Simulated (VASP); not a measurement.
# TiTe2 with r2SCAN + D4: from relaxation to properties, part 4 of 4

Wanted: the relaxed cell of TiTe2 and its properties. The cell is invented: it takes the structure of COD entry 1537865, TiS2 (space group 164 there), with some of its atoms replaced by other elements, volume scaled by an estimate. It may not be a known or stable phase. The atoms of the start are displaced at random from the sites of a P-3m1 cell.

VASP 6.6.1, plane waves and PAW; the level of theory is named at each step.

Still holding for the runs below: This run has no spin polarisation, although Ti can carry a moment. The k-mesh is coarse for a metal. Spin-orbit coupling is off here; with elements this heavy it splits and shifts levels by tenths of an eV or more.

So far. Step 5 (Bands along the symmetry lines (r2SCAN + D4)): There is no gap at this level. Step 6 (Total and projected DOS (r2SCAN + D4)): The finer mesh and the other smearing move the Fermi level by -0.00 eV from the 7×7×4 run, a small shift, which tests the Fermi level alone. Of the states within 0.3 eV of the Fermi level, the largest shares in the PAW spheres are Ti d 55 % and Te p 13 %. The rest lies in smaller channels or between the spheres.

## 7. Band structure (r2SCAN) (continued)

Level of this step: r2SCAN, no spin polarisation; plane waves and PAW (Te, Ti_sv); invented cell (VASP).

Parts of OUTCAR (step 7):

```text
   NELECT =      24.0000    total number of electrons

 E-fermi :   6.6079

  Total        0.4095156      0.4095156      0.4859607      0.0000000      0.0000000     -0.0000000
  in kB        7.9981675      7.9981675      9.4912015      0.0000000      0.0000000     -0.0000000
  external PRESSURE =       8.4958455 kB  Pullay stress =       0.0000000 kB

 POSITION                                       TOTAL-FORCE (eV/Angst)
 -----------------------------------------------------------------------------------
      1.90046      1.09723      4.87594         0.000000      0.000000     -0.026639
      0.00000      2.19446      1.68074         0.000000      0.000000      0.026639
      0.00000      0.00000      0.00000        -0.000000      0.000000      0.000000
 -----------------------------------------------------------------------------------
    total drift:                               -0.000000      0.000000      0.000000

  FREE ENERGIE OF THE ION-ELECTRON SYSTEM (eV)
  ---------------------------------------------------
  free  energy   TOTEN  =       -66.2766827145 eV

  energy  without entropy=      -66.2750543026  energy(sigma->0) =      -66.27586851

[... 16 parts as in an earlier step ...]

[... 2 further parts left out ...]
```

Numbers from this step:

- SCF cycles: 16
- irreducible k-points: 28
- free energy (TOTEN): -66.2767 eV
- energy at zero smearing: -66.2759 eV
- pressure: 0.8496 GPa

Electronic bands along the path, in eV, zero at the Fermi level; # counts the bands kept:

```
          point     #3     #4     #5     #6     #7    #8    #9   #10
              Γ  -2.09   0.28   0.33   0.33   0.45  0.81  0.81  3.09
0.47 of the way  -2.45  -2.05  -0.82  -0.58   0.23  1.21  1.24  2.77
              M  -2.91  -2.64  -2.15  -1.42   0.04  1.11  1.49  2.45
0.53 of the way  -2.95  -2.90  -2.51  -2.33   0.80  1.18  1.43  2.29
              K  -3.94  -2.67  -2.59  -2.59   0.98  1.40  1.40  2.01
0.47 of the way  -3.27  -2.37  -1.89  -0.98   0.48  1.36  1.41  2.08
              Γ  -2.09   0.28   0.33   0.33   0.45  0.81  0.81  3.09
0.47 of the way  -2.06  -1.05   0.32   0.32   0.69  0.69  0.96  3.25
              A  -2.03  -2.03   0.32   0.32   0.55  0.55  1.09  3.45
0.47 of the way  -2.35  -2.06  -1.58  -0.79   0.31  1.35  1.61  2.16
              L  -2.68  -2.37  -1.29  -0.99  -0.23  1.10  1.46  2.63
0.47 of the way  -2.85  -2.75  -1.98  -1.60   0.38  1.17  1.35  2.33
              H  -4.05  -3.40  -2.02  -2.02   0.99  1.05  1.05  2.85
0.53 of the way  -2.48  -1.99  -1.67  -1.52   0.63  1.07  1.69  2.24
              A  -2.03  -2.03   0.32   0.32   0.55  0.55  1.09  3.45
      jump to L  -2.68  -2.37  -1.29  -0.99  -0.23  1.10  1.46  2.63
0.47 of the way  -2.82  -2.29  -1.85  -1.17  -0.05  1.11  1.48  2.90
              M  -2.91  -2.64  -2.15  -1.42   0.04  1.11  1.49  2.45
      jump to K  -3.94  -2.67  -2.59  -2.59   0.98  1.40  1.40  2.01
0.53 of the way  -4.18  -3.02  -2.25  -2.25   0.99  1.17  1.17  2.46
              H  -4.05  -3.40  -2.02  -2.02   0.99  1.05  1.05  2.85
```

Of the projections kept (Te, Ti), the largest for each band there; the rest of the weight can lie on other orbitals:

```
point       #3       #4       #5       #6       #7       #8       #9      #10
    Γ  Ti 0.60  Te 0.97  Ti 0.98  Ti 0.98  Ti 0.94  Te 0.97  Te 0.97  Ti 0.54
    M  Te 0.92  Te 0.57  Ti 0.55  Te 0.92  Ti 0.85  Ti 1.00  Ti 0.98  Ti 0.85
    K  Te 0.71  Te 0.89  Te 0.72  Te 0.72  Ti 0.97  Ti 0.90  Ti 0.90  Ti 0.87
    Γ  Ti 0.60  Te 0.97  Ti 0.98  Ti 0.98  Ti 0.94  Te 0.97  Te 0.97  Ti 0.54
    A  Ti 0.61  Ti 0.61  Ti 0.98  Ti 0.98  Te 0.97  Te 0.97  Ti 0.85  Ti 0.53
    L  Te 0.58  Te 0.50  Te 0.92  Te 0.91  Ti 0.92  Ti 1.00  Ti 0.98  Ti 0.70
```

There is no gap at this level.

Of the bands kept, 4 cross the Fermi level on this path.

## 8. Vibrations at Γ (r2SCAN + D4)

This step: r2SCAN with D4, no spin polarisation; plane waves and PAW (Te, Ti_sv); invented cell (VASP 6.6.1).

Zone-centre modes test whether the atoms sit at a minimum within this cell. IBRION = 6 takes the force constants from differences of forces between displaced cells, so the forces must be tight.

The input, INCAR:

```
SYSTEM = TiTe2
PREC = Accurate
ENCUT = 400
EDIFF = 1E-08
NELM = 100
ISMEAR = 1
SIGMA = 0.2
LREAL = .FALSE.
ALGO = Normal
METAGGA = R2SCAN
IVDW = 13
VDW_S6 = 1
VDW_S8 = 0.6018749
VDW_A1 = 0.51559235
VDW_A2 = 5.77342911
LASPH = .TRUE.
NBANDS = 18
LORBIT = 11
LWAVE = .FALSE.
LCHARG = .FALSE.
IBRION = 6
NFREE = 2
POTIM = 0.015
ISIF = 2
NSW = 1
```

The input, POSCAR:

```
TiTe2
1.0
    3.8009121500      0.0000000000      0.0000000000
   -1.9004560700      3.2916864800      0.0000000000
    0.0000000000      0.0000000000      6.5566842500
Te Ti
2 1
Direct
    0.6666666670      0.3333333330      0.7436600680
    0.3333333330      0.6666666670      0.2563399320
    0.0000000000      0.0000000000      0.0000000000
```

The input, KPOINTS:

```
Automatic mesh
0
Gamma
12 12 6
0 0 0
```

PAW data sets: Te and Ti_sv (PBE family, release 64).

Started as:

```console
mpirun -np 1 vasp_std
```

The log of the run:

```text
[... set-up lines as in an earlier step ...]
 entering main loop
       N       E                     dE             d eps       ncg     rms          rms(c)
DAV:   1     0.109180922099E+03    0.10918E+03   -0.97140E+03  3624   0.105E+03
DAV:   2    -0.586622321561E+02   -0.16784E+03   -0.16448E+03  4020   0.286E+02
DAV:   3    -0.727328103471E+02   -0.14071E+02   -0.13845E+02  5566   0.801E+01
DAV:   4    -0.731888710756E+02   -0.45606E+00   -0.45412E+00  4702   0.137E+01
[...]
DAV:  21    -0.662717511054E+02   -0.22924E-07   -0.10168E-09  2116   0.222E-04    0.251E-04
DAV:  22    -0.662717511234E+02   -0.18071E-07   -0.48479E-10  2082   0.193E-04    0.885E-05
DAV:  23    -0.662717511185E+02    0.49513E-08   -0.10155E-10  2062   0.756E-05
   1 F= -.66683408E+02 E0= -.66683774E+02  d E =0.109644E-02
[...]
2 F= -.66683000E+02 E0= -.66683365E+02  d E =0.109497E-02
[...]
3 F= -.66683000E+02 E0= -.66683365E+02  d E =0.109491E-02
[...]
hard stop encountered!  aborting job ...
[...]
|     The electronic self-consistency was not achieved in the given           |
[...]
soft stop encountered!  aborting job ...
   4 F= -.66682136E+02 E0= -.66682506E+02  d E =0.110948E-02
 deleting file STOPCAR
```

The job ended after 42 min (1 MPI rank of Intel Xeon Platinum 8259CL at 2.50GHz (Skylake/Cascade Lake), shared host; peak memory 0.71 GiB).

The run was stopped at its time limit, by a STOPCAR file.

More ranks or a longer limit would be the way on.

## 9. Summary of results

```json
{
  "relaxed volume": "27.34 Å³/atom",
  "relaxed conventional cell a, b, c": "3.801, 3.801, 6.557 Å; angles 90.0, 90.0, 120.0°",
  "space group after relaxing, within 0.02 Å (lengths above averaged to it)": "P-3m1 (No. 164)",
  "band gap": "none, a metal",
  "DOS at the Fermi level": "1.04 states/eV/cell",
  "band gap (r2SCAN)": "none, a metal"
}
```

In words: With r2SCAN + D4, TiTe2 relaxes to 27.34 Å³/atom in space group P-3m1 and comes out as a metal. Not obtained: vibrations at Γ (r2SCAN + D4), because the run hit its time limit. Bands along the symmetry lines (r2SCAN + D4): Of the bands kept, 4 cross the Fermi level on this path. Band structure (r2SCAN): Of the bands kept, 4 cross the Fermi level on this path. The other levels ran on the cell relaxed with r2SCAN + D4, and without spin-orbit coupling unless named. Spin-orbit coupling is left out, and with elements this heavy it would split and shift bands near the Fermi level. The k-sampling is coarse for a metal, so the Fermi level, pressures and the shape of the cell carry errors. Magnetism was not tested. No search among competing phases was made. All values are for a static lattice at zero temperature.

[Lines on the potential files, build, host, timing and source positions are cut from VASP's logs without a mark.]

[Logs are printed without paths, hosts, clocks, repeated set-up lines and the standing remarks that a program may print on its own settings, such as how far it seeks lower states.]

[Hosts, paths, dates, database ids (printed as entryN), source tags and the programs' standing remarks are cut or masked in the printed files.]

[A measured line is paired with the nearest computed mode of its activity, which favours agreement.]

[In band tables of VASP the shares of atoms and orbitals are scaled to a sum of 1 inside the atoms' spheres.]
